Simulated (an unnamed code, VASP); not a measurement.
# GaP: VASP beside the unnamed code

One calculation is typed for both programs; each brings its own data sets and cutoff. How far apart do they land? The cell is taken from a series of VASP runs on this material, whose earlier steps may have relaxed, scaled or displaced it; both programs get it as it stands.

Program: the unnamed code. Level of theory: plane waves, with VASP 6.6.1 beside it; relaxation of cell and atoms at LDA and zone-centre phonons at r2SCAN. Results are calculated unless marked as measured.

### 1. The structure

The structure is hexagonal, space group P6_3mc (No. 186). Conventional cell: a = 3.800 Å, b = 3.800 Å, c = 6.267 Å, α = 90.00°, β = 90.00°, γ = 120.00°. Nearest to Ga lie 4 P at 2.33 to 2.34 Å. Nearest to P lie 4 Ga at 2.33 to 2.34 Å. Farther neighbours are not listed.

As a file:

```cif
data_structure
_symmetry_space_group_name_H-M 'P 1'
_symmetry_Int_Tables_number 1
_cell_length_a 3.7997
_cell_length_b 3.7997
_cell_length_c 6.2672
_cell_angle_alpha 90.000
_cell_angle_beta 90.000
_cell_angle_gamma 120.000
_cell_volume 78.36
loop_
_atom_site_label
_atom_site_type_symbol
_atom_site_fract_x
_atom_site_fract_y
_atom_site_fract_z
_atom_site_occupancy
Ga1 Ga 0.33333 0.66667 0.00010 1
Ga2 Ga 0.66667 0.33333 0.50010 1
P3 P 0.33333 0.66667 0.37390 1
P4 P 0.66667 0.33333 0.87390 1
```

### 2. The unnamed code: relaxation of cell and atoms, LDA

The unnamed code runs on its default PAW (the set named soft_2) files.

The relaxed volume is the usual yardstick between codes: its relative difference is about their pressure difference at one cell divided by the bulk modulus.

input.yaml reads:

```yaml
crystal:
  lattice:
    - [3.7997319032, 0.0, 0.0]
    - [-1.8998659516, 3.2906643558, 0.0]
    - [0.0, 0.0, 6.2671973913]
  atoms:
    - { symbol: Ga, position: [0.3333333333, 0.6666666667, 0.0001020788] }
    - { symbol: Ga, position: [0.6666666667, 0.3333333333, 0.5001020788] }
    - { symbol: P, position: [0.3333333333, 0.6666666667, 0.3738979212] }
    - { symbol: P, position: [0.6666666667, 0.3333333333, 0.8738979212] }
hamiltonian:
  xc: lda
  pseudopotentials: { kind: paw }
kpoints:
  mp_grid: { grid: [10, 10, 6] }
scf:
  occupations: { method: gaussian, width: 0.03 }
relax:
  f_tol: 0.01
  max_steps: 60
  cell: { stress_tol: 0.05 }
output:
  forces: true
  stress: true
```

On the command line:

```bash
$ dft run input.yaml --threads 4 --pin off --max-ram 9216MiB --backend cpu --events-out ev --progress --plain --runs-dir out
```

Numbers of over 12 decimals in the logs are rounded to 6 here.

What it wrote:

```text
Engine: dft, aarch64-unknown-linux-gnu
Pseudopotentials: kind: paw
Pseudopotential: Ga, paw, valence charge 13, recommended cutoff 420 eV (normal), Ga.paw
Pseudopotential: P, paw, valence charge 5, recommended cutoff 420 eV (normal), P.paw
Functional definition: SPW92
  exchange = slater_x
  correlation = pw_c
Crystal: 4 atoms, lattice volume = 78.363 Å³
Basis set: ecut = 420 eV, 1521 PW (Γ)
Bands: 22, of which v1, the nominal top of the filled ones, is band 18 counted from 1 (17 counted from 0)
Symmetry: 12 space group operations
Space group: P63mc (ITA 186), of the structure as read, at distance tolerance 4.3e-5 Å
k-points: 56 of 600 (time reversal used)
Non-local potential: Ga, projectors of the file, l = 0: 2, l = 1: 2, l = 2: 3, l = 3: 1
Non-local potential: P, projectors of the file, l = 0: 2, l = 1: 2, l = 2: 2
PAW form: soft (Blöchl's): semilocal exchange-correlation on the pseudo side does not see the compensation charge
PAW frozen core: Ga, regenerated for the run's functional, and the local potential with it (the file was generated under x = pbe(κ = 0.804, μ = 0.219515), c = pbe(β = 0.066725))
PAW frozen core: P, regenerated for the run's functional, and the local potential with it (the file was generated under x = pbe(κ = 0.804, μ = 0.219515), c = pbe(β = 0.066725))
PAW one-centre angular grid: Ga, 590 points (default); XC on 64 Gauss nodes
PAW one-centre angular grid: P, 110 points (default); XC on 64 Gauss nodes
Initial density: superposition of atomic densities (neutral atoms: chi_scale 0, normalization atom), corrected by the library's trained network
Initial wavefunctions: pseudopotential atomic-orbital guess
Functional: x = slater, c = lda
SCF iter   1: F=—  HF=-8867.513186 eV  |F-HF|=—  |Δ(HF+E_count)|=         —  Δρ=6.50e-3  dr2=3.13e-2  ethr=1.77e-3  ⟨swp⟩=6.5  Hψ=6363  notcnv=0
preconditioner: auto → Resta (q_TF=auto, 2.397 Å⁻¹)  ε∞=4.2  [insulator: Δε(μ)=1.236 eV  Ē_g=14.019 eV  σ=0.030 eV  W_gap=1.00  n_scr=22 (ndim 8)  ℏωp=25.2 eV  f_vac=0.019  D(μ)=0.00/eV (n_scr^D=0)  ε∞_Penn≈4.2]
SCF iter   2: F=—  HF=-8867.502514 eV  |F-HF|=—  |Δ(HF+E_count)|=   1.07e-2  Δρ=3.24e-3  dr2=6.30e-3  ethr=8.68e-5  ⟨swp⟩=2.3  Hψ=2181  notcnv=0
SCF iter   3: F=—  HF=-8867.500840 eV  |F-HF|=—  |Δ(HF+E_count)|=   1.67e-3  Δρ=5.34e-4  dr2=2.04e-4  ethr=1.75e-5  ⟨swp⟩=3.0  Hψ=2366  notcnv=0
SCF iter   4: F=—  HF=-8867.500844 eV  |F-HF|=—  |Δ(HF+E_count)|=   3.88e-6  Δρ=3.16e-4  dr2=5.44e-5  ethr=5.68e-7  ⟨swp⟩=2.0  Hψ=2307  notcnv=0
SCF iter   5: F=—  HF=-8867.500786 eV  |F-HF|=—  |Δ(HF+E_count)|=   5.86e-5  Δρ=7.15e-5  dr2=5.09e-6  ethr=1.51e-7  ⟨swp⟩=2.0  Hψ=2276  notcnv=0
SCF iter   6: F=—  HF=-8867.500787 eV  |F-HF|=—  |Δ(HF+E_count)|=   1.03e-6  Δρ=1.76e-5  dr2=2.10e-7  ethr=1.41e-8  ⟨swp⟩=2.2  Hψ=1591  notcnv=0
SCF iter   7: F=-8867.500787 eV  HF=-8867.500787 eV  |F-HF|=2.00e-11  |Δ(HF+E_count)|=   5.91e-8  Δρ=2.54e-6  dr2=5.48e-9  ethr=2.78e-10  ⟨swp⟩=4.9  Hψ=4607  notcnv=0
SCF 1 converged in 7 iterations: F = -8867.500787 eV  dr2 = 5.48e-9
  greatest PAW one-centre occupation: 0.994 electrons in one spin orbital (limit 2), on the Ga atom at site 0 (counted from 0), in its partial waves of l = 2
relax step   1: F+E_penalty+E_count = -8867.50078676 eV  Δ(F+E_penalty+E_count) = +0.000e0 eV  max|allowed force component| = 1.427e-3 eV/Å  Δτ_max = 0.0000 Å  P = -0.067 GPa  Ω = 78.363 Å³  (7 SCF iters, dr2 threshold 1.00e-7 eV, accepted)
[...]
relax step   2: F+E_penalty+E_count = -8867.50081110 eV  Δ(F+E_penalty+E_count) = -2.434e-5 eV  max|allowed force component| = 1.055e-5 eV/Å  Δτ_max = 0.0002 Å  P = -0.021 GPa  Ω = 78.322 Å³  energy of the carried Pulay correction = +1.242e-5 eV  (4 SCF iters, dr2 threshold 1.29e-8 eV, accepted)
[...]
relax step   3: F+E_penalty+E_count = -8867.50080224 eV  Δ(F+E_penalty+E_count) = +8.860e-6 eV  max|allowed force component| = 1.046e-5 eV/Å  Δτ_max = 0.0000 Å  P = -0.021 GPa  Ω = 78.322 Å³  stress off target by 2.77e-2 GPa  SCF on the basis re-selected at this cell (its energy is not comparable with the rows above)  (6 SCF iters)
basis re-selected at this cell: Δ(F+E_penalty+E_count) = +8.860e-6 eV, ΔP = -0.000 GPa vs the last step (what re-selecting the basis moved, of the pressure what is left beyond the Pulay correction that the steps carried, after the strain that the cell walked since its last selection, with what the two solves' SCF thresholds leave and, on support functions, any second-order correction that the steps lacked; it is no m [...]
SCF converged after 6 iterations
Free energy (F): -8867.500802 eV
Harris-Foulkes:  -8867.500802 eV  (|F-HF|=7.28e-12)
Internal energy: -8867.500802 eV  (E = F + TS)
E sigma→0 (E₀):  -8867.500802 eV
Fermi energy:    8.017564 eV
--- Per-component energies (eV) ---
  E_band       = -116.723138
  E_kinetic    = 375.430022
  E_local      = -4372.203696  (includes V_loc(G=0)·N_el)
  E_nonlocal   = 924.155116
  E_hartree    = 2020.313147
  E_xc         = -261.315985
  E_vxc        = -240.694228  (∫ρ·V_xc dr)
  E_paw        = -4905.656400  (= ΣΔE_a)
  E_vpaw       = -844.036553  (= ΣTr[D̂ρ^β])
  E_aug_tail   = -0.000249  (compensation charges beyond the density's cutoff)
  E_ewald      = -2651.914420
  E_core_change = 3.691663  (= ΣΔE_core)
  E_smearing   = -0.000000  (= −TS)
  E_closure    = 0.000000  (closes the sum)
  Σ components = -8867.500802   (vs F -8867.500802, Δ=0.00e0)
--- Forces (eV/Å), atoms counted from 1 ---
  atom   1  Ga     0.00000000    -0.00000000     0.00001045
  atom   2  Ga     0.00000000     0.00000000     0.00001045
  atom   3  P      0.00000000    -0.00000000    -0.00001047
  atom   4  P      0.00000000     0.00000000    -0.00001047
  max |Σ_I F_I| component: 3.09e-8 eV/Å
--- Stress (GPa, compression-positive) ---
       -0.017212      -0.000000       0.000000
       -0.000000      -0.017212       0.000000
        0.000000       0.000000      -0.027713
  P = ⅓ Tr σ = -0.0207 GPa (-0.207 kbar)
--- Relaxed structure (2 steps of the walk, 2 accepted, 1 SCFs on fresh bases) ---
  F+E_penalty+E_count = -8867.50080224 eV   max|allowed force component| = 1.046e-5 eV/Å   (the final SCF, on the basis selected at the relaxed cell)
  cell:  # Å, volume = 78.3215 Å³
    - [3.798793, 0, 0]
    - [-1.899397, 3.289851, 0]
    - [0, 0, 6.266993]
  atoms:
    - { symbol: Ga, position: [0.333333, 0.666667, 0.000129442] }
    - { symbol: Ga, position: [0.666667, 0.333333, 0.500129] }
    - { symbol: P, position: [0.333333, 0.666667, 0.373871] }
    - { symbol: P, position: [0.666667, 0.333333, 0.873871] }
```

It took 6.5 s on 4 threads of Arm Neoverse V1, shared host; peak memory 0.4 GiB; 25 s of CPU time.

### 3. VASP: relaxation of cell and atoms, LDA

The same cell, functional (in two slightly different forms), mesh and smearing now go to VASP, with its own data sets and cutoff.

Lines of VASP's logs that name or quote its potential files are left out.

INCAR reads:

```
SYSTEM = GaP
PREC = Accurate
ENCUT = 450
EDIFF = 1E-07
NELM = 100
ISMEAR = 0
SIGMA = 0.03
LREAL = .FALSE.
ALGO = Normal
GGA = CA
NBANDS = 24
LORBIT = 11
LWAVE = .FALSE.
LCHARG = .FALSE.
KPAR = 8
IBRION = 2
NSW = 50
ISIF = 3
EDIFFG = -0.002
```

POSCAR reads:

```
GaP
1.0
    3.7997319032      0.0000000000      0.0000000000
   -1.8998659516      3.2906643558      0.0000000000
    0.0000000000      0.0000000000      6.2671973913
Ga P
2 2
Direct
    0.3333333333      0.6666666667      0.0001020788
    0.6666666667      0.3333333333      0.5001020788
    0.3333333333      0.6666666667      0.3738979212
    0.6666666667      0.3333333333      0.8738979212
```

KPOINTS reads:

```
Automatic mesh
0
Gamma
10 10 6
0 0 0
```

The projector-augmented-wave data sets are Ga_d and P (LDA family, release 64).

On the command line:

```bash
$ mpirun -np 8 vasp_std
```

What it wrote:

```text
[banner, memory and clock lines left out]
running    8 mpi-ranks, on    1 nodes
 distrk:  each k-point on    1 cores,    8 groups
 distr:  one band on    1 cores,    1 groups

 POSCAR found type information on POSCAR GaP
 POSCAR found :  2 types and       4 ions
|                                                                             |
|           W    W    AA    RRRRR   N    N  II  N    N   GGGG   !!!           |
|           W    W   A  A   R    R  NN   N  II  NN   N  G    G  !!!           |
|           W    W  A    A  R    R  N N  N  II  N N  N  G       !!!           |
|           W WW W  AAAAAA  RRRRR   N  N N  II  N  N N  G  GGG   !            |
|           WW  WW  A    A  R   R   N   NN  II  N   NN  G    G                |
|           W    W  A    A  R    R  N    N  II  N    N   GGGG   !!!           |
|                                                                             |
|     For optimal performance we recommend to set                             |
|       NCORE = 2 up to number-of-cores-per-socket                            |
|     NCORE specifies how many cores store one orbital (NPAR=cpu/NCORE).      |
|     This setting can greatly improve the performance of VASP for DFT.       |
|     The default, NCORE=1 might be grossly inefficient on modern             |
|     multi-core architectures or massively parallel machines. Do your        |
|     Unfortunately you need to use the default for GW and RPA                |
|     calculations (for HF NCORE is supported but not extensively tested      |
|     yet).                                                                   |
|                                                                             |

 LDA part: xc-table for (Slater(with rela. corr.)+CA(PZ))
 , standard interpolation
 POSCAR, INCAR and KPOINTS ok, starting setup
 FFT: planning ... GRIDC
 FFT: planning ... GRID_SOFT
 FFT: planning ... GRID
 WAVECAR not read
 entering main loop
       N       E                     dE             d eps       ncg     rms          rms(c)
DAV:   1     0.229108434641E+03    0.22911E+03   -0.16346E+04  2704   0.208E+03
DAV:   2     0.305618679231E+01   -0.22605E+03   -0.21982E+03  3008   0.446E+02
DAV:   3    -0.208564352430E+02   -0.23913E+02   -0.23694E+02  3304   0.118E+02
DAV:   4    -0.215263900153E+02   -0.66995E+00   -0.66934E+00  3400   0.219E+01
DAV:   5    -0.215434035340E+02   -0.17014E-01   -0.17010E-01  3584   0.304E+00    0.638E+00
DAV:   6    -0.209767067388E+02    0.56670E+00   -0.98857E-01  3904   0.142E+01    0.387E+00
DAV:   7    -0.208781122540E+02    0.98594E-01   -0.42409E-01  3248   0.352E+00    0.141E+00
DAV:   8    -0.208711482218E+02    0.69640E-02   -0.69470E-02  3464   0.339E+00    0.240E-01
DAV:   9    -0.208705238896E+02    0.62433E-03   -0.93448E-03  3448   0.180E+00    0.774E-02
DAV:  10    -0.208704658604E+02    0.58029E-04   -0.10529E-03  3720   0.397E-01    0.325E-02
DAV:  11    -0.208704967326E+02   -0.30872E-04   -0.18093E-04  4216   0.133E-01    0.285E-02
DAV:  12    -0.208704899356E+02    0.67970E-05   -0.26904E-05  3312   0.532E-02    0.225E-02
DAV:  13    -0.208704900460E+02   -0.11040E-06   -0.12045E-06  3712   0.742E-03    0.219E-02
DAV:  14    -0.208704948049E+02   -0.47589E-05   -0.43604E-06  2792   0.128E-02    0.481E-02
DAV:  15    -0.208704870309E+02    0.77740E-05   -0.42053E-05  3608   0.594E-02    0.136E-02
DAV:  16    -0.208704870690E+02   -0.38102E-07   -0.26362E-06  3120   0.101E-02    0.115E-02
DAV:  17    -0.208704869888E+02    0.80177E-07   -0.80839E-08  2024   0.243E-03
   1 F= -.20870487E+02 E0= -.20870487E+02  d E =-.208705E+02
[...]
2 F= -.20870488E+02 E0= -.20870488E+02  d E =-.118437E-05
[...]
3 F= -.20870490E+02 E0= -.20870490E+02  d E =-.344943E-05
[...]
4 F= -.20870490E+02 E0= -.20870490E+02  d E =-.290376E-05
 curvature:  -0.13 expect dE=-0.114E-05 dE for cont linesearch -0.864E-06
 ZBRENT: bisectioning
 opt :   0.6498  next Energy=   -20.870491 (dE=-0.410E-05)
 bond charge predicted
       N       E                     dE             d eps       ncg     rms          rms(c)
DAV:   1    -0.208704926551E+02   -0.27403E-05   -0.32567E-05  3568   0.925E-02    0.899E-03
DAV:   2    -0.208704908667E+02    0.17884E-05   -0.46678E-06  3616   0.382E-02    0.417E-03
DAV:   3    -0.208704903771E+02    0.48956E-06   -0.72925E-07  3320   0.130E-02    0.825E-04
DAV:   4    -0.208704903381E+02    0.39033E-07   -0.12727E-07  1408   0.410E-03
   5 F= -.20870490E+02 E0= -.20870490E+02  d E =-.334924E-05
 curvature:  -0.19 expect dE=-0.157E-06 dE for cont linesearch -0.366E-07
 trial: gam=-0.05813 g(F)=  0.559E-06 g(S)=  0.290E-06 ort = 0.173E-05 (trialstep = 0.930E+00)
 search vector abs. value=  0.699E-06
 reached required accuracy - stopping structural energy minimisation
```

From OUTCAR (step 3):

```text
ion  position               nearest neighbor table
   1  0.333  0.667  0.000-   4 2.33   4 2.33   4 2.33   3 2.34
   2  0.667  0.333  0.500-   3 2.33   3 2.33   3 2.33   4 2.34
   3  0.333  0.667  0.374-   2 2.33   2 2.33   2 2.33   1 2.34
   4  0.667  0.333  0.874-   1 2.33   1 2.33   1 2.33   2 2.34

  LATTYP: Found a hexagonal cell.
 ALAT       =     3.7997319032
 C/A-ratio  =     1.6493788380

 Subroutine GETGRP returns: Found 12 space group operations
 (whereof  6 operations were pure point group operations)

The static configuration has the point symmetry C_3v.
 The point group associated with its full space group is C_6v.

 Found     56 irreducible k-points:

   k-points           NKPTS =     56   k-points in BZ     NKDIM =     56   number of bands    NBANDS=     24

   dimension x,y,z NGX =    28 NGY =   28 NGZ =   48
   dimension x,y,z NGXF=    56 NGYF=   56 NGZF=   96

   ENCUT  =  450.0 eV  33.07 Ry    5.75 a.u.   6.57  6.57 10.84*2*pi/ulx,y,z

   NELECT =      36.0000    total number of electrons

 k-points in reciprocal lattice and weights: Automatic mesh
   0.00000000  0.00000000  0.00000000       0.002
   0.10000000  0.00000000  0.00000000       0.010
   0.20000000  0.00000000  0.00000000       0.010
   0.30000000  0.00000000  0.00000000       0.010
   0.40000000  0.00000000  0.00000000       0.010
   0.50000000  0.00000000  0.00000000       0.005
   0.10000000  0.10000000  0.00000000       0.010
   0.20000000  0.10000000  0.00000000       0.020
   0.30000000  0.10000000  0.00000000       0.020
[...]
0.40000000  0.20000000  0.50000000       0.010
   0.30000000  0.30000000  0.50000000       0.010

 average (electrostatic) potential at core
       1 -66.2665       2 -66.2665       3 -84.3047       4 -84.3047

 E-fermi :   5.1403

 k-point     1 :       0.0000    0.0000    0.0000
  band No.  band energies     occupation
    ...
     14       3.6473      2.00000
     15       3.6473      2.00000
     16       4.7556      2.00000
     17       4.9584      2.00000
     18       4.9584      2.00000
     19       6.2600      0.00000
     20       6.8764      0.00000
     21       8.4859      0.00000
     22       8.4859      0.00000
     23       8.8811      0.00000
    ...

 k-point     2 :       0.1000    0.0000    0.0000
  band No.  band energies     occupation
    ...
     14       2.7510      2.00000
     15       3.4214      2.00000
     16       4.0235      2.00000
     17       4.6154      2.00000
     18       4.8114      2.00000
     19       6.9516      0.00000
     20       7.4257      0.00000
     21       8.3988      0.00000
     22       8.7529      0.00000
     23       9.1930      0.00000
    ...

 k-point     3 :       0.2000    0.0000    0.0000
  band No.  band energies     occupation
    ...
     14       1.3583      2.00000
     15       2.4977      2.00000
     16       2.9450      2.00000
     17       4.1642      2.00000
     18       4.4484      2.00000
     19       7.0045      0.00000
     20       7.9348      0.00000
     21       9.1998      0.00000
     22       9.2853      0.00000
     23       9.2899      0.00000
    ...

  Total       -0.0029149     -0.0029149      0.0026529      0.0000000      0.0000000      0.0000000
  in kB       -0.0596235     -0.0596235      0.0542651      0.0000000      0.0000000      0.0000000
  external PRESSURE =      -0.0216606 kB  Pullay stress =       0.0000000 kB

  energy-cutoff  :      450.00
  volume of cell :       78.33
      direct lattice vectors                 reciprocal lattice vectors
     3.799078879  0.000000000  0.000000000     0.263221700  0.151971119  0.000000000
    -1.899539440  3.290098820  0.000000000     0.000000000  0.303942238  0.000000000
    -0.000000000 -0.000000000  6.266456691     0.000000000  0.000000000  0.159579815

 POSITION                                       TOTAL-FORCE (eV/Angst)
 -----------------------------------------------------------------------------------
     -0.00000      2.19340      0.00070        -0.000000     -0.000000      0.001703
      1.89954      1.09670      3.13393        -0.000000     -0.000000      0.001703
     -0.00000      2.19340      2.34295         0.000000      0.000000     -0.001703
      1.89954      1.09670      5.47618         0.000000      0.000000     -0.001703
 -----------------------------------------------------------------------------------
    total drift:                                0.000000      0.000000      0.001209

  FREE ENERGIE OF THE ION-ELECTRON SYSTEM (eV)
  ---------------------------------------------------
  free  energy   TOTEN  =       -20.8704903381 eV

  energy  without entropy=      -20.8704903381  energy(sigma->0) =      -20.87049034

 reached required accuracy - stopping structural energy minimisation

 total charge
# of ion       s       p       d       tot
------------------------------------------
    1        0.876   0.895  10.018  11.789
    2        0.876   0.895  10.018  11.789
    3        1.022   1.536   0.000   2.557
    4        1.022   1.536   0.000   2.557
--------------------------------------------------
tot          3.796   4.860  20.036  28.693

[... 3 further parts left out ...]
```

CONTCAR:

```
GaP
   1.00000000000000
     3.7990788790229058    0.0000000000000000    0.0000000000000000
    -1.8995394395114529    3.2900988202733208    0.0000000000000000
    -0.0000000000000000   -0.0000000000000000    6.2664566905209664
  Ga              P
     2     2
Direct
     0.3333333332999970    0.6666666667000030    0.0001122825714676
     0.6666666667000030    0.3333333332999970    0.5001122825714676
     0.3333333332999970    0.6666666667000030    0.3738877174285276
     0.6666666667000030    0.3333333332999970    0.8738877174285277
```

The run keeps the 12 symmetry operations of its start, so it cannot find a distortion of lower symmetry.

### 4. Side by side

Known differences besides the potentials themselves: the two LDA forms differ slightly; both relaxations stop at a tolerance, which leaves soft axes loose, and VASP keeps its plane-wave basis; the cutoff is 420 eV in the unnamed code and 450 eV in VASP; VASP's log shows a relativistic correction to its local exchange, the unnamed code's none; the unnamed code adds a Pulay correction to the stress that steers its cell, VASP none. Total energies have different zeros and are not compared.

The two programs side by side:

| quantity | unnamed code | VASP | difference |
| --- | --- | --- | --- |
| volume (Å³) | 78.32 | 78.33 | -0.01 % |
| edge a after relaxation, in the typed setting (Å) | 3.799 | 3.799 | -0.01 % |
| edge c after relaxation, in the typed setting (Å) | 6.267 | 6.266 | +0.01 % |

The walks stopped with -0.02 GPa left in the unnamed code and 0.00 GPa in VASP; each walk ends within a tolerance, so the volume difference is uncertain by about these residues over the bulk modulus, most in soft cells.

[end of part 1 of 2]

[Lines on the potential files, build, host, timing and source positions are cut from VASP's logs without a mark.]

[Logs are printed without paths, hosts, clocks, repeated set-up lines and the standing remarks that a program may print on its own settings, such as how far it seeks lower states.]

[Hosts, paths, dates, database ids (printed as entryN), source tags and the programs' standing remarks are cut or masked in the printed files.]
